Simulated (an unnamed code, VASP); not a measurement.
## BPO4: VASP beside the unnamed code

Wanted: the spread between two codes on one cell, functional and k mesh.

Main program and level: unnamed code; plane waves, with VASP 6.6.1 beside it; single point at LDA.

The database entry behind the starting cell is an old determination (1934), so it need not match the best structure at ambient conditions.

### Step 1. Starting point

The structure is tetragonal, space group I-4 (No. 82). Conventional cell: a = 4.332 Å, b = 4.332 Å, c = 6.640 Å, α = 90.00°, β = 90.00°, γ = 90.00°. Nearest to P lie 4 O at 1.54 Å. Nearest to O lie 1 B at 1.44 Å and 1 P at 1.54 Å. B has 4 O at 1.44 Å nearest. Farther neighbours and most contacts between anions are not listed.

### Step 2. The unnamed code: single point, LDA

The unnamed code runs on its default PAW (the set named soft_2) files.

A single point gives forces, pressure and levels at one fixed geometry, so differences don't come from the geometry; what else differs is listed under the comparison.

File input.yaml:

```yaml
crystal:
  lattice:
    - [-2.166, 2.166, 3.32]
    - [2.166, -2.166, 3.32]
    - [2.166, 2.166, -3.32]
  atoms:
    - { symbol: P, position: [0.0, 0.0, 0.0] }
    - { symbol: O, position: [0.007, 0.609, 0.878] }
    - { symbol: O, position: [0.871, 0.993, 0.602] }
    - { symbol: O, position: [0.731, 0.129, 0.122] }
    - { symbol: O, position: [0.391, 0.269, 0.398] }
    - { symbol: B, position: [0.75, 0.25, 0.5] }
hamiltonian:
  xc: lda
  pseudopotentials: { kind: paw }
kpoints:
  mp_grid: { grid: [6, 6, 6] }
scf:
  occupations: { method: gaussian, width: 0.01 }
  n_extra_bands: 5
output:
  forces: true
  stress: true
  eigenvalues: true
  write_density: true
  write_potential: true
  elf: true
  volumetric_format: npy
```

Started as:

```
dft run input.yaml --threads 4 --pin off --max-ram 9216MiB --backend cpu --events-out ev --progress --plain --runs-dir out
```

Numbers of over 12 decimals in the logs are rounded to 6 here.

Output:

```text
scf.n_extra_bands = 5 over 16 filled bands (N_el = 32.0): the run solves 21 bands
Engine: dft, aarch64-unknown-linux-gnu
Pseudopotentials: kind: paw
Pseudopotential: P, paw, valence charge 5, recommended cutoff 420 eV (normal), P.paw
Pseudopotential: O, paw, valence charge 6, recommended cutoff 420 eV (normal), O.paw
Pseudopotential: B, paw, valence charge 3, recommended cutoff 420 eV (normal), B.paw
Functional definition: SPW92
  exchange = slater_x
  correlation = pw_c
Crystal: 6 atoms, lattice volume = 62.304 Å³
Basis set: ecut = 420 eV, 1227 PW (Γ)
Bands: 21, of which v1, the nominal top of the filled ones, is band 16 counted from 1 (15 counted from 0)
Symmetry: 4 space group operations
Space group: I-4 (ITA 82), of the structure as read, at distance tolerance 4.0e-5 Å
k-points: 36 of 216 (time reversal used)
Non-local potential: P, projectors of the file, l = 0: 2, l = 1: 2, l = 2: 2
Non-local potential: O, projectors of the file, l = 0: 2, l = 1: 2, l = 2: 1
Non-local potential: B, projectors of the file, l = 0: 2, l = 1: 2, l = 2: 1
PAW form: soft (Blöchl's): semilocal exchange-correlation on the pseudo side does not see the compensation charge
PAW frozen core: P, regenerated for the run's functional, and the local potential with it (the file was generated under x = pbe(κ = 0.804, μ = 0.219515), c = pbe(β = 0.066725))
PAW frozen core: O, regenerated for the run's functional, and the local potential with it (the file was generated under x = pbe(κ = 0.804, μ = 0.219515), c = pbe(β = 0.066725))
PAW frozen core: B, regenerated for the run's functional, and the local potential with it (the file was generated under x = pbe(κ = 0.804, μ = 0.219515), c = pbe(β = 0.066725))
PAW one-centre angular grid: P, 110 points (default); XC on 64 Gauss nodes
PAW one-centre angular grid: O, 110 points (default); XC on 64 Gauss nodes
PAW one-centre angular grid: B, 110 points (default); XC on 64 Gauss nodes
Initial density: superposition of atomic densities (neutral atoms: chi_scale 0, normalization atom), corrected by the library's trained network
Initial wavefunctions: pseudopotential atomic-orbital guess
Functional: x = slater, c = lda
SCF iter   1: F=—  HF=-3101.025719 eV  |F-HF|=—  |Δ(HF+E_count)|=         —  Δρ=1.28e-2  dr2=8.24e-2  ethr=1.77e-3  ⟨swp⟩=8.0  Hψ=5005  notcnv=0
preconditioner: auto → none  [insulator: Δε(μ)=7.138 eV  Ē_g=17.274 eV  σ=0.010 eV  W_gap=1.00  n_scr=14 (ndim 8)  ℏωp=26.6 eV  f_vac=0.129  D(μ)=0.00/eV (n_scr^D=0)  ε∞_Penn≈3.4]
SCF iter   2: F=—  HF=-3101.003135 eV  |F-HF|=—  |Δ(HF+E_count)|=   2.26e-2  Δρ=5.45e-3  dr2=8.12e-3  ethr=2.57e-4  ⟨swp⟩=3.0  Hψ=1714  notcnv=0  defer=36
SCF iter   3: F=—  HF=-3101.000370 eV  |F-HF|=—  |Δ(HF+E_count)|=   2.77e-3  Δρ=1.76e-3  dr2=7.62e-4  ethr=2.54e-5  ⟨swp⟩=2.8  Hψ=1369  notcnv=0  defer=36
SCF iter   4: F=—  HF=-3101.000156 eV  |F-HF|=—  |Δ(HF+E_count)|=   2.14e-4  Δρ=3.23e-4  dr2=9.87e-5  ethr=2.38e-6  ⟨swp⟩=3.0  Hψ=1508  notcnv=0  defer=36
SCF iter   5: F=—  HF=-3101.000121 eV  |F-HF|=—  |Δ(HF+E_count)|=   3.50e-5  Δρ=8.78e-5  dr2=2.39e-6  ethr=3.09e-7  ⟨swp⟩=2.0  Hψ=1187  notcnv=0  defer=36
SCF iter   6: F=-3101.000120 eV  HF=-3101.000120 eV  |F-HF|=2.20e-9  |Δ(HF+E_count)|=   7.80e-7  Δρ=1.67e-5  dr2=5.48e-8  ethr=3.13e-10  ⟨swp⟩=15.3  Hψ=6699  notcnv=0
SCF 1 converged in 6 iterations: F = -3101.000120 eV  dr2 = 5.48e-8
  greatest PAW one-centre occupation: 0.860 electrons in one spin orbital (limit 2), on the O atom at site 4 (counted from 0), in its partial waves of l = 0
SCF converged after 6 iterations
Free energy (F): -3101.000120 eV
Harris-Foulkes:  -3101.000120 eV  (|F-HF|=2.20e-9)
Internal energy: -3101.000120 eV  (E = F + TS)
E sigma→0 (E₀):  -3101.000120 eV
Fermi energy:    6.360050 eV
--- Per-component energies (eV) ---
  E_band       = -147.859053
  E_kinetic    = 837.639812
  E_local      = -1989.579760  (includes V_loc(G=0)·N_el)
  E_nonlocal   = 244.373260
  E_hartree    = 698.441092
  E_xc         = -384.375274
  E_vxc        = -473.599366  (∫ρ·V_xc dr)
  E_paw        = -1205.349992  (= ΣΔE_a)
  E_vpaw       = -163.586928  (= ΣTr[D̂ρ^β])
  E_aug_tail   = 0.010398  (compensation charges beyond the density's cutoff)
  E_ewald      = -1302.710527
  E_core_change = 0.550872  (= ΣΔE_core)
  E_smearing   = -0.000000  (= −TS)
  E_closure    = -0.000000  (closes the sum)
  Σ components = -3101.000120   (vs F -3101.000120, Δ=0.00e0)
--- Forces (eV/Å), atoms counted from 1 ---
  atom   1  P      0.00000000    -0.00000000     0.00000000
  atom   2  O      0.88251300     0.01849612     0.99780849
  atom   3  O     -0.01849612     0.88251300    -0.99780849
  atom   4  O     -0.88251300    -0.01849612     0.99780849
  atom   5  O      0.01849612    -0.88251300    -0.99780849
  atom   6  B     -0.00000000     0.00000000     0.00000000
  max |Σ_I F_I| component: 4.44e-16 eV/Å
--- Stress (GPa, compression-positive) ---
       -0.976992       0.000003       0.000000
       -0.000003      -0.976992       0.000000
        0.000000       0.000000      -1.581194
  P = ⅓ Tr σ = -1.1784 GPa (-11.784 kbar)
--- Band table (eV; the first three rows and the last of 36) ---
  k-point 0: bands = [... 12 lower, 1.4763, 1.6582, 2.5017, 2.5017, 9.9922, 10.9809, 13.1048, 13.1048, ... 1 higher]
  k-point 1: bands = [... 12 lower, 1.4179, 1.5871, 2.5073, 2.5421, 10.6575, 11.3522, 12.7745, 13.1202, ... 1 higher]
  k-point 2: bands = [... 12 lower, 1.4552, 2.0535, 2.4659, 2.6310, 11.7661, 12.0224, 12.2859, 13.4581, ... 1 higher]
  k-point 35: bands = [... 12 lower, 0.6272, 0.6827, 2.7279, 2.7279, 12.0775, 12.0775, 12.4952, 12.6223, ... 1 higher]
```

It took 1.6 s on 4 threads of Arm Neoverse V2, shared host; peak memory 0.38 GiB.

The run ends at a pressure of -1.18 GPa, with forces up to 1.3 eV/Å.

### Step 3. VASP: single point, LDA

The same cell, functional (in two slightly different forms), mesh and smearing now go to VASP, with its own data sets and cutoff.

Lines of VASP's logs that name or quote its potential files are left out.

File INCAR:

```
SYSTEM = BPO4
PREC = Accurate
ENCUT = 520
EDIFF = 1E-07
NELM = 100
ISMEAR = 0
SIGMA = 0.01
LREAL = .FALSE.
ALGO = Normal
GGA = CA
NBANDS = 22
LORBIT = 11
LWAVE = .FALSE.
LCHARG = .FALSE.
KPAR = 2
```

File POSCAR:

```
BPO4
1.0
   -2.1660000000      2.1660000000      3.3200000000
    2.1660000000     -2.1660000000      3.3200000000
    2.1660000000      2.1660000000     -3.3200000000
P O B
1 4 1
Direct
    0.0000000000      0.0000000000      0.0000000000
    0.0070000000      0.6090000000      0.8780000000
    0.8710000000      0.9930000000      0.6020000000
    0.7310000000      0.1290000000      0.1220000000
    0.3910000000      0.2690000000      0.3980000000
    0.7500000000      0.2500000000      0.5000000000
```

File KPOINTS:

```
Automatic mesh
0
Gamma
6 6 6
0 0 0
```

The projector-augmented-wave data sets are P, O and B (PBE family, release 64).

Started as:

```
mpirun -np 2 vasp_std
```

Output:

```text
[banner, memory and clock lines left out]
running    2 mpi-ranks, on    1 nodes
 distrk:  each k-point on    1 cores,    2 groups
 distr:  one band on    1 cores,    1 groups

 POSCAR found type information on POSCAR P O B
 POSCAR found :  3 types and       6 ions
|                                                                             |
|               ----> ADVICE to this user running VASP <----                  |
|                                                                             |
|     You enforced a specific xc type in the INCAR file but a different       |
|     [... a line on the potential file left out ...]
|     I HOPE YOU KNOW WHAT YOU ARE DOING!                                     |
|                                                                             |

 LDA part: xc-table for (Slater(with rela. corr.)+CA(PZ))
 , standard interpolation
 POSCAR, INCAR and KPOINTS ok, starting setup
 FFT: planning ... GRIDC
 FFT: planning ... GRID_SOFT
 FFT: planning ... GRID
 WAVECAR not read
 entering main loop
       N       E                     dE             d eps       ncg     rms          rms(c)
DAV:   1     0.171005142026E+03    0.17101E+03   -0.17588E+04  1584   0.136E+03
DAV:   2    -0.459773082168E+02   -0.21698E+03   -0.20920E+03  2152   0.312E+02
DAV:   3    -0.551420957363E+02   -0.91648E+01   -0.91297E+01  2010   0.671E+01
DAV:   4    -0.552279526043E+02   -0.85857E-01   -0.85827E-01  1944   0.727E+00
DAV:   5    -0.552291634899E+02   -0.12109E-02   -0.12108E-02  2016   0.853E-01    0.212E+01
DAV:   6    -0.506369935123E+02    0.45922E+01   -0.14912E+01  1938   0.269E+01    0.968E+00
DAV:   7    -0.505674864198E+02    0.69507E-01   -0.59983E-01  2010   0.527E+00    0.366E+00
DAV:   8    -0.505270405450E+02    0.40446E-01   -0.37827E-02  1980   0.160E+00    0.856E-01
DAV:   9    -0.505239134991E+02    0.31270E-02   -0.47611E-03  2010   0.523E-01    0.155E-01
DAV:  10    -0.505239805746E+02   -0.67076E-04   -0.27278E-04  1938   0.111E-01    0.933E-02
DAV:  11    -0.505239916659E+02   -0.11091E-04   -0.16604E-05  1998   0.320E-02    0.325E-02
DAV:  12    -0.505239940878E+02   -0.24219E-05   -0.42591E-06  1890   0.160E-02    0.223E-03
DAV:  13    -0.505239941901E+02   -0.10232E-06   -0.42220E-07  1772   0.485E-03    0.955E-04
DAV:  14    -0.505239941865E+02    0.36653E-08   -0.35586E-08  1320   0.145E-03
   1 F= -.50523994E+02 E0= -.50523994E+02  d E =-.577354E-14
```

From OUTCAR (step 3):

```text
ion  position               nearest neighbor table
   1  0.000  0.000  0.000-   2 1.54   4 1.54   5 1.54   3 1.54
   2  0.007  0.609  0.878-   6 1.44   1 1.54
   3  0.871  0.993  0.602-   6 1.44   1 1.54
   4  0.731  0.129  0.122-   6 1.44   1 1.54
   5  0.391  0.269  0.398-   6 1.44   1 1.54
   6  0.750  0.250  0.500-   3 1.44   2 1.44   4 1.44   5 1.44

  LATTYP: Found a body centered tetragonal cell.
 ALAT       =     4.3320000000
 C/A-ratio  =     1.5327793167

 Subroutine GETGRP returns: Found  4 space group operations
 (whereof  4 operations were pure point group operations)

The static configuration has the point symmetry S_4 .

 Found     36 irreducible k-points:

   k-points           NKPTS =     36   k-points in BZ     NKDIM =     36   number of bands    NBANDS=     22

   dimension x,y,z NGX =    36 NGY =   36 NGZ =   36
   dimension x,y,z NGXF=    72 NGYF=   72 NGZF=   72

   ENCUT  =  520.0 eV  38.22 Ry    6.18 a.u.   8.40  8.40  8.40*2*pi/ulx,y,z

   NELECT =      32.0000    total number of electrons

 k-points in reciprocal lattice and weights: Automatic mesh
   0.00000000  0.00000000  0.00000000       0.005
   0.16666667 -0.00000000  0.00000000       0.037
   0.33333333 -0.00000000  0.00000000       0.037
   0.50000000  0.00000000  0.00000000       0.019
   0.16666667  0.16666667  0.00000000       0.037
   0.33333333  0.16666667  0.00000000       0.037
  -0.16666667 -0.33333333 -0.00000000       0.037
   0.50000000  0.16666667  0.00000000       0.037
  -0.16666667  0.50000000  0.00000000       0.037
[...]
-0.33333333 -0.33333333  0.33333333       0.009
   0.50000000  0.50000000  0.50000000       0.005

 average (electrostatic) potential at core
       1 -87.8110       2 -72.7750       3 -72.7750       4 -72.7750       5 -72.7750
       6 -30.6819

 E-fermi :   0.6111

 k-point     1 :       0.0000    0.0000    0.0000
  band No.  band energies     occupation
    ...
     12      -0.6857      2.00000
     13      -0.6857      2.00000
     14      -0.5055      2.00000
     15       0.3428      2.00000
     16       0.3428      2.00000
     17       7.8043      0.00000
     18       8.7983      0.00000
     19      10.9392      0.00000
     20      10.9392      0.00000
     21      12.1776      0.00000
    ...

 k-point     2 :       0.1667   -0.0000    0.0000
  band No.  band energies     occupation
    ...
     12      -0.9534      2.00000
     13      -0.6531      2.00000
     14      -0.5911      2.00000
     15       0.2898      2.00000
     16       0.4051      2.00000
     17       8.2736      0.00000
     18       9.1143      0.00000
     19      10.6372      0.00000
     20      10.9059      0.00000
     21      12.1337      0.00000
    ...

 k-point     3 :       0.3333   -0.0000    0.0000
  band No.  band energies     occupation
    ...
     12      -1.1637      2.00000
     13      -0.7479      2.00000
     14      -0.3539      2.00000
     15       0.1953      2.00000
     16       0.5034      2.00000
     17       9.0533      0.00000
     18       9.8095      0.00000
     19      10.3278      0.00000
     20      10.9142      0.00000
     21      12.1281      0.00000
    ...

  Total        0.0576834      0.0576834     -0.1625831      0.0000000      0.0000000      0.0000000
  in kB        1.4833584      1.4833584     -4.1809128      0.0000001      0.0000000      0.0000000
  external PRESSURE =      -0.4047320 kB  Pullay stress =       0.0000000 kB

  energy-cutoff  :      520.00
  volume of cell :       62.30
      direct lattice vectors                 reciprocal lattice vectors
    -2.166000000  2.166000000  3.320000000     0.000000000  0.230840259  0.150602410
     2.166000000 -2.166000000  3.320000000     0.230840259  0.000000000  0.150602410
     2.166000000  2.166000000 -3.320000000     0.230840259  0.230840259  0.000000000

 POSITION                                       TOTAL-FORCE (eV/Angst)
 -----------------------------------------------------------------------------------
      0.00000      0.00000      0.00000         0.000000     -0.000000     -0.000000
      3.20568      0.59782     -0.86984         0.846723      0.080932      0.967598
      1.56818      1.03968      4.18984        -0.080932      0.846723     -0.967598
     -1.03968      1.56818      2.45016        -0.846723     -0.080932      0.967598
      0.59782      1.12632      0.86984         0.080932     -0.846723     -0.967598
      0.00000      2.16600      1.66000         0.000000     -0.000000     -0.000000
 -----------------------------------------------------------------------------------
    total drift:                               -0.000001     -0.000001     -0.000001

  FREE ENERGIE OF THE ION-ELECTRON SYSTEM (eV)
  ---------------------------------------------------
  free  energy   TOTEN  =       -50.5239941865 eV

  energy  without entropy=      -50.5239941865  energy(sigma->0) =      -50.52399419

 total charge
# of ion       s       p       d       tot
------------------------------------------
    1        0.896   1.497   0.000   2.393
    2        1.546   3.685   0.000   5.231
    3        1.546   3.685   0.000   5.231
    4        1.546   3.685   0.000   5.231
    5        1.546   3.685   0.000   5.231
    6        0.666   1.412   0.000   2.078
--------------------------------------------------
tot          7.748  17.647   0.000  25.395

[... 3 further parts left out ...]
```

The run ends at a pressure of -0.04 GPa, with forces up to 1.3 eV/Å.

### Step 4. Side by side

Known differences besides the potentials themselves: the two LDA forms differ slightly; the cutoff is 420 eV in the unnamed code and 520 eV in VASP; the unnamed code makes its cores anew for this functional, VASP keeps those of its PBE data sets; VASP's log shows a relativistic correction to its local exchange, the unnamed code's none. Total energies have different zeros and are not compared.

The two programs side by side:

```
                                        quantity  unnamed  VASP  difference
                                  pressure (GPa)   -1.18  -0.04       -1.14
pressure without the unnamed code's Pulay correction (GPa)   -2.24  -0.04       -2.20
                          gap on the k mesh (eV)   7.264  7.241      +0.023
```

Forces (eV/Å; atoms numbered as in POSCAR):

```
atom        unnamed x, y, z           VASP x, y, z
  P1    0.000, 0.000, 0.000    0.000, 0.000, 0.000
  O2    0.883, 0.018, 0.998    0.847, 0.081, 0.968
  O3  -0.018, 0.883, -0.998  -0.081, 0.847, -0.968
  O4  -0.883, -0.018, 0.998  -0.847, -0.081, 0.968
  O5  0.018, -0.883, -0.998  0.081, -0.847, -0.968
  B6    0.000, 0.000, 0.000    0.000, 0.000, 0.000
```

The forces differ by 37 meV/Å r.m.s., which is 6.1 % of the r.m.s. force of 0.61 eV/Å (both taken over all components). A gap on the mesh is an upper bound, since the band edges may lie between its points. The unnamed code's pressure holds a Pulay correction of 1.06 GPa; VASP's holds none.

### Step 5. Other set-ups

Further runs change the set-up of one program: the unnamed code's method, potentials or start, or VASP's data sets, cutoff or form of LDA. The table gives the unnamed code less VASP for each quantity, since a change that brings one quantity closer may part another.

```
                                        run  r.m.s. force difference (meV/Å)  pressure (GPa)  gap on the k mesh (eV)  pressure without the unnamed code's Pulay correction (GPa)
                                   as above                               37            -1.1                   0.023                                              -2.2
                       cores kept as stored                               15           -0.64                   0.030                                              -1.6
         unnamed's all-electron LAPW method                               17           -0.79                   0.024
   unnamed's larger PAW set (cutoff 900 eV)                               17           -0.80                   0.025                                             -0.92
norm-conserving potentials (cutoff 1143 eV)                              131            -2.4                   0.063                                              -2.5
```

Wall times of the further runs, in the table's order: the unnamed code 1.6 s, the unnamed code 31 s, the unnamed code 3.4 s and the unnamed code 3.9 s, on 4 threads of Arm Neoverse V2, shared host.

### Step 6. Results

| Property | Result |
| --- | --- |
| r.m.s. force difference (single point, LDA) | 6.1 % of the r.m.s. force |
| difference in pressure (single point, LDA) | -1.1 GPa |

In words: The r.m.s. force difference is 6.1 % of the r.m.s. force (single point, LDA), beyond the 3 % picked in this series as the mark of a large difference. By the marks of this series, far apart in the single point, LDA pair: the r.m.s. force difference, 6.1 % of the r.m.s. force and the difference in pressure, -1.1 GPa. Single point, LDA, cores kept as stored: r.m.s. force difference goes from 37 to 15 meV/Å; the difference in pressure goes from -1.1 to -0.64 GPa; the difference in gap on the k mesh goes from 0.023 to 0.030 eV; the difference in pressure without the unnamed code's Pulay correction goes from -2.2 to -1.6 GPa. Single point, LDA, the unnamed code's all-electron LAPW method: r.m.s. force difference goes from 37 to 17 meV/Å; the difference in pressure goes from -1.1 to -0.79 GPa. Single point, LDA, the unnamed code's larger PAW set (cutoff 900 eV): r.m.s. force difference goes from 37 to 17 meV/Å; the difference in pressure goes from -1.1 to -0.80 GPa; the difference in pressure without the unnamed code's Pulay correction goes from -2.2 to -0.92 GPa. Such differences can come from data sets, numerical settings and the points named under the comparisons, not from the functional's error against experiment.

[Lines on the potential files, build, host, timing and source positions are cut from VASP's logs without a mark.]

[Logs are printed without paths, hosts, clocks, repeated set-up lines and the standing remarks that a program may print on its own settings, such as how far it seeks lower states.]

[Hosts, paths, dates, database ids (printed as entryN), source tags and the programs' standing remarks are cut or masked in the printed files.]
